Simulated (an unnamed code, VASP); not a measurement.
# SiO2 in two plane-wave programs, part 2 of 2

One calculation is typed for both programs; each brings its own data sets. How far apart do they land? The cell is taken from a series of runs on this material, whose earlier steps may have relaxed, scaled, displaced or heated it; both programs get it as it stands.

VASP 6.6.1 and the unnamed code.

So far. Step 5 (VASP: single point, LDA, pair 2): The run ends at a pressure of 2.16 GPa, with forces up to 0.0059 eV/Å.

### 6. The unnamed code: single point, LDA, pair 2

Level of this step: the unnamed code beside VASP: Kohn-Sham DFT, plane waves, LDA (unnamed code).

The same cell, functional (in two slightly different forms), mesh and smearing now go to the unnamed code, which takes its cutoff from its data sets.

The cell is taken from a series of runs on this material, whose earlier steps may have relaxed, scaled, displaced or heated it; both programs get it as it stands.

input.yaml

```yaml
crystal:
  lattice:
    - [-2.326569, 2.326569, 3.66912]
    - [2.326569, -2.326569, 3.66912]
    - [2.326569, 2.326569, -3.66912]
  atoms:
    - { symbol: Si, position: [0.0, 0.0, 0.0] }
    - { symbol: Si, position: [0.75, 0.25, 0.5] }
    - { symbol: O, position: [1.0098795116, 0.625, 0.8848795116] }
    - { symbol: O, position: [0.375, 0.2598795116, 0.3848795116] }
    - { symbol: O, position: [0.7401204884, 0.125, 0.1151204884] }
    - { symbol: O, position: [0.875, -0.0098795116, 0.6151204884] }
kpoints:
  mp_grid: { grid: [8, 8, 8] }
  band_path:
    path:
      - [0.0, 0.0, 0.0]
      - [0.0, 0.0, 0.5]
      - [0.25, 0.25, 0.25]
      - [0.0, 0.5, 0.0]
      - [0.5, 0.5, -0.5]
      - [0.35051897, 0.64948103, -0.35051897]
      - [-0.35051897, 0.35051897, 0.35051897]
      - [-0.20103795, 0.20103795, 0.5]
    npoints: 1
hamiltonian:
  xc: lda
  pseudopotentials: { kind: paw, paw: { folder: soft_1 }, xc_functional: pbe }
scf:
  occupations: { method: fermi_dirac, width: 0.02 }
  n_extra_bands: 6
output:
  eigenvalues: true
  forces: true
  stress: true
  write_density: true
  write_potential: true
  elf: true
  volumetric_format: npy
```

Launch:

```console
> dft run input.yaml --threads 3 --pin off --max-ram 92160MiB --backend cuda --events-out ev --progress --plain --runs-dir out --devices 1 --max-vram 13GiB
```

Numbers of over 12 decimals in the logs are rounded to 6 here.

The log of the run:

```text
[...]
GPUs: using 1 of 1 available (devices: 1).
[...]
GPU FFT provider: cuFFT
GPU libraries: cuBLAS 13.8.2, cuFFT 12.4.0, cuSOLVER 12.3.4
Crystal: 6 atoms, lattice volume = 79.443 Å³
Basis set: ecut = 420 eV, 1557 PW (Γ)
Bands: 22, of which v1, the nominal top of the filled ones, is band 16 counted from 1 (15 counted from 0)
Symmetry: 8 space group operations
[...]
k-point 0: bands = [... 12 lower, 0.0384, 0.0987, 1.2240, 1.2240, 7.3457, 9.7459, 12.6347, 12.6347, ... 2 higher]
  k-point 1: bands = [... 12 lower, -0.0180, 0.2429, 1.2034, 1.2046, 7.7370, 10.0054, 12.4017, 12.5727, ... 2 higher]
  k-point 2: bands = [... 12 lower, 0.0478, 0.4826, 1.1520, 1.1645, 8.7152, 10.6517, 11.7986, 12.3125, ... 2 higher]
  k-point 58: bands = [... 12 lower, -0.2754, -0.2754, 1.1880, 1.1880, 10.3380, 10.3380, 10.6833, 10.6833, ... 2 higher]
[key lines of the parts left out:]
SCF converged after 7 iterations
Free energy (F): -3445.331426 eV
Fermi energy:    4.318225 eV
P = ⅓ Tr σ = 2.0884 GPa (20.884 kbar)
```

It took 5.9 s on 1 × NVIDIA H100 80GB HBM3 (shared by up to 6 runs) with 3 threads of AMD EPYC 7R13 (Zen 3), shared host; peak memory 0.86 GiB.

### 7. Differences

The two programs side by side:

```csv
quantity,unnamed code,VASP,difference
pressure (GPa),2.09,2.16,-0.07
gap on the k mesh (eV),6.122,6.125,-0.003
```

The largest component of a force difference here is 5 meV/Å. A gap on the mesh is an upper bound, since the band edges may lie between its points.

### 8. VASP: single point, LDA, pair 3

A single point takes one fixed geometry, so differences don't come from the geometry; what else differs is listed under the comparison. The cell compared in this pair holds 84.41 Å³, against 79.44 Å³ for the pair before.

INCAR

```
SYSTEM = SiO2
PREC = Accurate
ENCUT = 600
EDIFF = 1E-06
NELM = 120
ISMEAR = -1
SIGMA = 0.02
LREAL = .FALSE.
ALGO = Normal
GGA = PW92
NBANDS = 22
LORBIT = 11
LWAVE = .FALSE.
LCHARG = .FALSE.
ISIF = 2
LASPH = .TRUE.
GGA_COMPAT = .FALSE.
EFERMI = MIDGAP
KPAR = 2
```

POSCAR

```
SiO2
1.0
   -2.3740500000      2.3740500000      3.7440000000
    2.3740500000     -2.3740500000      3.7440000000
    2.3740500000      2.3740500000     -3.7440000000
Si O
2 4
Direct
    1.0000000000      1.0000000000      0.0000000000
    0.7500000000      0.2500000000      0.5000000000
    0.9918310800      0.6250000000      0.8668310800
    0.3750000000      0.2418310800      0.3668310800
    0.7581689200      0.1250000000      0.1331689200
    0.8750000000      0.0081689200      0.6331689200
```

KPOINTS

```
Automatic mesh
0
Gamma
8 8 8
0 0 0
```

Potentials, in the order of the species: Si and O (LDA family, release 64).

Launch:

```console
> mpirun -np 2 vasp_std
```

The log of the run:

```text
[... set-up lines as in an earlier step ...]
 entering main loop
       N       E                     dE             d eps       ncg     rms          rms(c)
DAV:   1     0.200075755785E+03    0.20008E+03   -0.17875E+04  2596   0.147E+03
DAV:   2    -0.449724371192E+02   -0.24505E+03   -0.23566E+03  3552   0.313E+02
DAV:   3    -0.584935839090E+02   -0.13521E+02   -0.13471E+02  3292   0.788E+01
DAV:   4    -0.586450591572E+02   -0.15148E+00   -0.15137E+00  3256   0.943E+00
[...]
DAV:  11    -0.519151048265E+02    0.54232E-04   -0.57691E-04  3244   0.170E-01    0.202E-02
DAV:  12    -0.519151034388E+02    0.13877E-05   -0.26323E-05  3226   0.379E-02    0.361E-03
DAV:  13    -0.519151042088E+02   -0.77000E-06   -0.10840E-06  2312   0.742E-03
   1 F= -.51915104E+02 E0= -.51915104E+02  d E =0.000000E+00
```

From OUTCAR (step 8):

```text
  Total        0.5376139      0.5376139     -0.7052662      0.0000000      0.0000000      0.0000000
  in kB       10.2048235     10.2048235    -13.3871491      0.0000000      0.0000000      0.0000000
  external PRESSURE =       2.3408326 kB  Pullay stress =       0.0000000 kB

 POSITION                                       TOTAL-FORCE (eV/Angst)
 -----------------------------------------------------------------------------------
      0.00000      0.00000      0.00000        -0.000000      0.000000     -0.000000
      0.00000      2.37405      1.87200        -0.000000     -0.000000      0.000000
      1.18702      2.92878      2.80800        -0.000000      0.001219     -0.000000
      0.55473      1.18702      0.93600         0.001219      0.000000     -0.000000
     -1.18702      1.81932      2.80800        -0.000000     -0.001219      0.000000
     -0.55473      3.56107      0.93600        -0.001219      0.000000      0.000000
 -----------------------------------------------------------------------------------
    total drift:                                0.000000      0.000000      0.000000

  FREE ENERGIE OF THE ION-ELECTRON SYSTEM (eV)
  ---------------------------------------------------
  free  energy   TOTEN  =       -51.9151042088 eV

  energy  without entropy=      -51.9151042088  energy(sigma->0) =      -51.91510421

[... 1 part as in an earlier step ...]

[... 2 further parts left out ...]
[key lines of the parts left out:]
E-fermi :   2.5922
```

The run ends at a pressure of 0.23 GPa, with forces up to 0.0012 eV/Å.

### 9. The unnamed code: single point, LDA, pair 3

The same cell, functional (in two slightly different forms), mesh and smearing now go to the unnamed code, which takes its cutoff from its data sets.

The cell is taken from a series of runs on this material, whose earlier steps may have relaxed, scaled, displaced or heated it; both programs get it as it stands.

input.yaml, the sections that differ from step 6:

```yaml
crystal:
  lattice:
    - [-2.37405, 2.37405, 3.744]
    - [2.37405, -2.37405, 3.744]
    - [2.37405, 2.37405, -3.744]
  atoms:
    - { symbol: Si, position: [0.0, 0.0, 0.0] }
    - { symbol: Si, position: [0.75, 0.25, 0.5] }
    - { symbol: O, position: [0.99183108, 0.625, 0.86683108] }
    - { symbol: O, position: [0.375, 0.24183108, 0.36683108] }
    - { symbol: O, position: [0.75816892, 0.125, 0.13316892] }
    - { symbol: O, position: [0.875, 0.00816892, 0.63316892] }
# kpoints, hamiltonian, scf, output: as in step 6
```

Launch:

```console
> dft run input.yaml --threads 3 --pin off --max-ram 92160MiB --backend cuda --events-out ev --progress --plain --runs-dir out --devices 1 --max-vram 13GiB
```

The log of the run:

```text
[...]
GPUs: using 1 of 1 available (devices: 1).
[...]
GPU FFT provider: cuFFT
GPU libraries: cuBLAS 13.8.2, cuFFT 12.4.0, cuSOLVER 12.3.4
Crystal: 6 atoms, lattice volume = 84.406 Å³
Basis set: ecut = 420 eV, 1637 PW (Γ)
Bands: 22, of which v1, the nominal top of the filled ones, is band 16 counted from 1 (15 counted from 0)
Symmetry: 8 space group operations
[...]
k-point 0: bands = [... 12 lower, -0.5934, -0.1267, 0.8411, 0.8411, 6.7063, 9.3758, 11.8720, 11.8720, ... 2 higher]
  k-point 1: bands = [... 12 lower, -0.6059, -0.0486, 0.8042, 0.8108, 7.0722, 9.6274, 11.2907, 11.7386, ... 2 higher]
  k-point 2: bands = [... 12 lower, -0.5389, 0.0807, 0.7178, 0.7285, 7.9992, 10.2587, 10.8011, 11.2904, ... 2 higher]
  k-point 58: bands = [... 12 lower, -0.6892, -0.6892, 0.6974, 0.6974, 9.6490, 9.6490, 10.5313, 10.5313, ... 2 higher]
[key lines of the parts left out:]
SCF converged after 7 iterations
Free energy (F): -3445.365797 eV
Fermi energy:    3.797382 eV
P = ⅓ Tr σ = 0.2063 GPa (2.063 kbar)
```

The job ended after 7.4 s (1 × NVIDIA H100 80GB HBM3 (shared by up to 6 runs) with 3 threads of AMD EPYC 7R13 (Zen 3), shared host; peak memory 0.86 GiB).

### 10. Differences

Both answers:

| quantity | unnamed code | VASP | difference |
| --- | --- | --- | --- |
| pressure (GPa) | 0.21 | 0.23 | -0.03 |
| gap on the k mesh (eV) | 5.865 | 5.869 | -0.003 |

A gap on the mesh is an upper bound, since the band edges may lie between its points.

### 11. Results

```json
{
  "difference in gap on the k mesh (single point, LDA, pair 1)": "-0.012 eV",
  "difference in gap on the k mesh (single point, LDA, pair 2)": "-0.0033 eV",
  "difference in gap on the k mesh (single point, LDA, pair 3)": "-0.0034 eV"
}
```

In words: The difference in gap on the k mesh is -0.012 eV (single point, LDA, pair 1), within the 0.08 eV picked in this series as the mark of a large difference. 5 further pairs of this series are not shown here. Such differences can come from data sets, numerical settings and the points named under the comparisons, not from the functional's error against experiment.

[Lines on the potential files, build, host, timing and source positions are cut from VASP's logs without a mark.]

[Logs are printed without paths, hosts, clocks, repeated set-up lines and the standing remarks that a program may print on its own settings, such as how far it seeks lower states.]

[Hosts, paths, dates, database ids (printed as entryN), source tags and the programs' standing remarks are cut or masked in the printed files.]

[VASP runs that did not converge can be left out without a line of their own.]
